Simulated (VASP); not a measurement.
# YAlCu (P-62m) in VASP: relaxation of cell and atoms with r2SCAN

Aim: the relaxation of cell and atoms of YAlCu with r2SCAN.

All numbers are computed with VASP 6.6.1; they aren't measurements. Logs are shortened: lines on timing, memory, paths and dates and some standing lists are left out, and cuts for length are marked.

**1. The cell of the first run**

It takes space group P-62m (No. 189, hexagonal). Conventional cell: a = 7.046 Å, b = 7.046 Å, c = 4.038 Å, α = 90.00°, β = 90.00°, γ = 120.00°. Y (site symmetry m2m) has 5 Cu at 2.92 to 2.93 Å and 6 Al at 3.20 to 3.24 Å and 4 Y at 3.68 Å within 3.8 Å. Within 3.4 Å of Al (site symmetry m2m) lie 4 Cu at 2.60 to 2.77 Å and 2 Al at 2.84 Å and 6 Y at 3.20 to 3.24 Å. Within 3.7 Å of Cu (site symmetry -6) lie 3 Al at 2.77 Å and 6 Y at 2.93 Å. Cu (site symmetry -62m) has 6 Al at 2.60 Å and 3 Y at 2.92 Å within 3.4 Å.

**2. Relaxation of cell and atoms, r2SCAN**

Contents of POSCAR:

```
YAlCu
1.0
    7.0461000000      0.0000000000      0.0000000000
   -3.5230500000      6.1021020000      0.0000000000
    0.0000000000      0.0000000000      4.0382000000
Y Al Cu
3 3 3
Direct
    0.0000000000      0.4141856600      0.5000000000
    0.5858143400      0.5858143400      0.5000000000
    0.4141856600      0.0000000000      0.5000000000
    0.0000000000      0.7673693100      0.0000000000
    0.2326306900      0.2326306900      0.0000000000
    0.7673693100      0.0000000000      0.0000000000
    0.3333333300      0.6666666700      0.0000000000
    0.6666666700      0.3333333300      0.0000000000
    0.0000000000      0.0000000000      0.5000000000
```

Contents of INCAR.step1:

```
SYSTEM = YAlCu
  PREC = Accurate
  ENCUT = 600
  ISMEAR = 0
  SIGMA = 0.1
  LREAL = .FALSE.
  LASPH = .TRUE.
  NELM = 80
  GGA = PE
  ALGO = Normal
  EDIFF = 1E-4
  LWAVE = .TRUE.
  LCHARG = .FALSE.
  KPAR = 4
```

Contents of INCAR.step2:

```
SYSTEM = YAlCu
  PREC = Accurate
  ENCUT = 600
  EDIFF = 1E-7
  ISMEAR = 0
  SIGMA = 0.1
  LREAL = .FALSE.
  LASPH = .TRUE.
  NELM = 80
  ALGO = Normal
  ISIF = 3
  LWAVE = .FALSE.
  LCHARG = .FALSE.
  METAGGA = R2SCAN
  LMIXTAU = .TRUE.
  IBRION = 2
  NSW = 80
  EDIFFG = -0.005
  ISTART = 1
  KPAR = 4
```

Contents of KPOINTS:

```
regular mesh
0
G
  6 6 8
  0 0 0
```

Potentials or basis: VASP PAW PBE potentials, release 64 (Y_sv, Al, Cu).

On the command line:

```sh
$ cat potpaw_PBE.64/Y_sv/POTCAR potpaw_PBE.64/Al/POTCAR potpaw_PBE.64/Cu/POTCAR > POTCAR
$ cp INCAR.step1 INCAR
$ mpirun -np 4 vasp_std > vasp.out
$ cp INCAR.step2 INCAR
$ mpirun -np 4 vasp_std > vasp.out
```

OUTCAR:

```text
SYSTEM = YAlCu
   PREC = Accurate
   ENCUT = 600
   EDIFF = 1E-7
   ISMEAR = 0
   LREAL = .FALSE.
   LASPH = .TRUE.
   NELM = 80
   ISIF = 3
   METAGGA = R2SCAN
   IBRION = 2
   NSW = 80
   EDIFFG = -0.005
   ISTART = 1

 ion  position               nearest neighbor table
   1  0.000  0.414  0.500-   9 2.92   8 2.93   8 2.93   7 2.93   7 2.93   4 3.20   4 3.20   5 3.24
                             5 3.24   6 3.24   6 3.24   2 3.68   2 3.68   3 3.68   3 3.68
   2  0.586  0.586  0.500-   9 2.92   7 2.93   7 2.93   8 2.93   8 2.93   5 3.20   5 3.20   4 3.24
                             4 3.24   6 3.24   6 3.24   1 3.68   1 3.68   3 3.68   3 3.68
   3  0.414  0.000  0.500-   9 2.92   7 2.93   7 2.93   8 2.93   8 2.93   6 3.20   6 3.20   5 3.24
                             4 3.24   5 3.24   4 3.24   2 3.68   1 3.68   2 3.68   1 3.68
   4  0.000  0.767  0.000-   9 2.60   9 2.60   7 2.77   8 2.77   6 2.84   5 2.84   1 3.20   1 3.20
                             2 3.24   2 3.24   3 3.24   3 3.24
   5  0.233  0.233  0.000-   9 2.60   9 2.60   8 2.77   7 2.77   6 2.84   4 2.84   2 3.20   2 3.20
                             1 3.24   1 3.24   3 3.24   3 3.24
   6  0.767  0.000  0.000-   9 2.60   9 2.60   8 2.77   7 2.77   4 2.84   5 2.84   3 3.20   3 3.20
                             1 3.24   2 3.24   1 3.24   2 3.24
   7  0.333  0.667  0.000-   4 2.77   6 2.77   5 2.77   2 2.93   2 2.93   1 2.93   1 2.93   3 2.93
                             3 2.93
   8  0.667  0.333  0.000-   5 2.77   6 2.77   4 2.77   1 2.93   1 2.93   2 2.93   2 2.93   3 2.93
                             3 2.93
   9  0.000  0.000  0.500-   6 2.60   6 2.60   4 2.60   4 2.60   5 2.60   5 2.60   3 2.92   2 2.92
                             1 2.92

  LATTYP: Found a hexagonal cell.
 ALAT       =     7.0461000000
 C/A-ratio  =     0.5731113666

  Lattice vectors:

 A1 = (   7.0461000000,   0.0000000000,   0.0000000000)
 A2 = (  -3.5230500000,   6.1021020000,   0.0000000000)
 A3 = (   0.0000000000,   0.0000000000,   4.0382000000)

Analysis of symmetry for initial positions (statically):
=====================================================================
 Subroutine PRICEL returns:
 Original cell was already a primitive cell.

 Routine SETGRP: Setting up the symmetry group for a
 hexagonal supercell.

 Subroutine GETGRP returns: Found 12 space group operations
 (whereof 12 operations were pure point group operations)
 out of a pool of 24 trial point group operations.

The static configuration has the point symmetry D_3h.

Analysis of symmetry for dynamics (positions and initial velocities):
=====================================================================
 Subroutine PRICEL returns:
 Original cell was already a primitive cell.

 Routine SETGRP: Setting up the symmetry group for a
 hexagonal supercell.

[... 132 lines left out ...]
   EFERMI =   0.00;   METHOD = LEGACY
   ISMEAR =     0;   SIGMA  =   0.10  broadening in eV -4-tet -1-fermi 0-gaus
   EFERMI_NEDOS =   21; number of points for ismear=-14 and -15
   IALGO  =     38    algorithm
   IMIX   =      4    mixing-type and parameters
     AMIX     =   0.40;   BMIX     =  1.00
     AMIX_MAG =   1.60;   BMIX_MAG =  1.00
  volume/ion in A,a.u.               =      19.29       130.19
  Fermi-wavevector in a.u.,A,eV,Ry     =   1.237532  2.338597 20.837136  1.531486
  Thomas-Fermi vector in A             =   2.372096
   LORBIT       =      0    0 simple, 1 ext, 2 COOP (PROOUT), +10 PAW based schemes
   METAGGA = R2SCAN    functional components
   LHFCALC =     F    Hartree Fock is set to
   AEXX    =    0.0000 exact exchange contribution
   IVDW    =     0    specifies the selected vdW correction
   LEPSILON=     F    determine dielectric tensor
   LRPA    =     F    only Hartree local field effects (RPA)
 conjugate gradient relaxation of ions
 non-spin polarized calculation
 Gauss-broadening in eV      SIGMA  =   0.10
  energy-cutoff  :      600.00
  volume of cell :      173.63
 maximum number of plane-waves:      5824
   NGX = 29   NGY = 29   NGZ = 17

--------------------------------------- Ionic step        1  -------------------------------------------

 number of electron      74.9999995 magnetization

 Free energy of the ion-electron system (eV)
  ---------------------------------------------------
  ext. energy  EPLUGINS =         0.00000000
  ---------------------------------------------------
  free energy    TOTEN  =      -117.99019552 eV

  energy without entropy =     -117.96580495  energy(sigma->0) =     -117.97800023

------------------------ aborting loop because EDIFF is reached ----------------------------------------

  FORCE on cell =-STRESS in cart. coord.  units (eV):
  Direction    XX          YY          ZZ          XY          YZ          ZX
  --------------------------------------------------------------------------------------
  -------------------------------------------------------------------------------------
  Total       -1.0538755     -1.0538757     -1.7731125      0.0000000     -0.0000000      0.0000000
  in kB       -9.7248701     -9.7248713    -16.3617890      0.0000000     -0.0000000      0.0000000
  external PRESSURE =     -11.9371768 kB  Pullay stress =       0.0000000 kB
[... 331 lines left out ...]
--------------------------------------- Ionic step        9  -------------------------------------------

 number of electron      75.0000016 magnetization

 Free energy of the ion-electron system (eV)
  ---------------------------------------------------
  ext. energy  EPLUGINS =         0.00000000
  ---------------------------------------------------
  free energy    TOTEN  =      -118.00236210 eV

  energy without entropy =     -117.97832403  energy(sigma->0) =     -117.99034306

 E-fermi :   5.5467     XC(G=0): -11.3676

 val. band max:        5.5350356774   @ k =   0.3333   0.1667   0.1250
 cond. band min:       5.5558618207   @ k =   0.5000   0.0000   0.2500
 fundamental gap:      0.0208261433
 Fermi energy:         5.5467158232

 k-point     1 :       0.0000    0.0000    0.0000
  band No.  band energies     occupation
      1     -38.3191      2.00000
      2     -38.2912      2.00000
      3     -38.2912      2.00000
      4     -17.8662      2.00000
      5     -17.7792      2.00000
      6     -17.7792      2.00000
[... 1141 lines left out ...]
     44       8.0289      0.00000
     45       8.1643      0.00000

 [... further k-points ...]

------------------------ aborting loop because EDIFF is reached ----------------------------------------

  FORCE on cell =-STRESS in cart. coord.  units (eV):
  Direction    XX          YY          ZZ          XY          YZ          ZX
  --------------------------------------------------------------------------------------
  -------------------------------------------------------------------------------------
  Total        0.0303869      0.0303869      0.0269806      0.0000000     -0.0000000      0.0000000
  in kB        0.2844574      0.2844575      0.2525702      0.0000000     -0.0000000      0.0000000
  external PRESSURE =       0.2738284 kB  Pullay stress =       0.0000000 kB
[... 24 lines left out ...]
  FREE ENERGIE OF THE ION-ELECTRON SYSTEM (eV)
  ---------------------------------------------------
  free  energy   TOTEN  =      -118.0023621017 eV

  energy  without entropy=     -117.9783240270  energy(sigma->0) =     -117.99034306

 reached required accuracy - stopping structural energy minimisation
```

OUTCAR.step1:

```text
SYSTEM = YAlCu
   PREC = Accurate
   ENCUT = 600
   ISMEAR = 0
   LREAL = .FALSE.
   LASPH = .TRUE.
[... 1410 lines left out ...]
     -0.00000      4.06807      0.00000        -0.000000      0.000000     -0.000000
      3.52305      2.03403      0.00000        -0.000000      0.000000     -0.000000
      0.00000      0.00000      2.01910        -0.000000      0.000000     -0.000000
 -----------------------------------------------------------------------------------
    total drift:                               -0.000006     -0.000006     -0.000000

  FREE ENERGIE OF THE ION-ELECTRON SYSTEM (eV)
  ---------------------------------------------------
  free  energy   TOTEN  =       -45.9334521407 eV

  energy  without entropy=      -45.9053526204  energy(sigma->0) =      -45.91940238
```

Wall time 29 min (4 MPI ranks of AMD EPYC 9R45 (Zen 5), shared host); peak memory 0.57 GiB.

What came out:

```yaml
Free_energy: -118.0024 eV
Relaxed_volume: 19.02 Å³/atom
Relaxed_cell: a = 7.040 Å, b = 7.040 Å, c = 3.987 Å, α = 90.00°, β = 90.00°, γ = 120.00°
Space_group_after_relaxing_to_0.05_Å: P-62m (No. 189)
Energy_gained_by_relaxing: 1.4 meV/atom
Ionic_steps: 9
Pressure_after_relaxing: 0.0 GPa
Largest_force_after_relaxing: 0.005 eV/Å
```

Forces in eV/Å, atoms in the order of the input:
```
Y   -0.002  0.003  0.000
Y   -0.002 -0.003  0.000
Y    0.004  0.000  0.000
Al  -0.002  0.004  0.000
Al  -0.002 -0.004  0.000
Al   0.005  0.000  0.000
Cu   0.000  0.000  0.000
Cu   0.000  0.000  0.000
Cu   0.000  0.000  0.000
```

Step by step:
```csv
step,energy change (eV),largest force (eV/Å),pressure (GPa),volume (Å³)
1,0.0000,0.0266,-1.19,173.63
2,-0.0083,0.0449,0.66,170.04
3,-0.0102,0.0386,0.06,171.11
4,-0.0112,0.0264,0.04,171.15
5,-0.0121,0.0091,0.00,171.21
6,-0.0121,0.0111,-0.02,171.22
7,-0.0121,0.0121,-0.02,171.23
8,-0.0122,0.0065,0.02,171.17
9,-0.0122,0.0049,0.03,171.15
```

Final structure:
```
Y Al Cu
1.0
     7.04031    0.00000    0.00000
    -3.52015    6.09708    0.00000
     0.00000    0.00000    3.98718
Y Al Cu
3 3 3
Cartesian
  5.5787 2.5316 1.9936
  2.0585 3.5655 1.9936
  2.9233 0.0000 1.9936
  -2.6983 4.6736 0.0000
  0.8219 1.4235 3.9872
  5.3966 0.0000 0.0000
  0.0000 4.0647 0.0000
  3.5202 2.0324 0.0000
  0.0000 0.0000 1.9936
```

Caveat: the PAW data sets were made with another functional, which shifts forces and pressure a little.
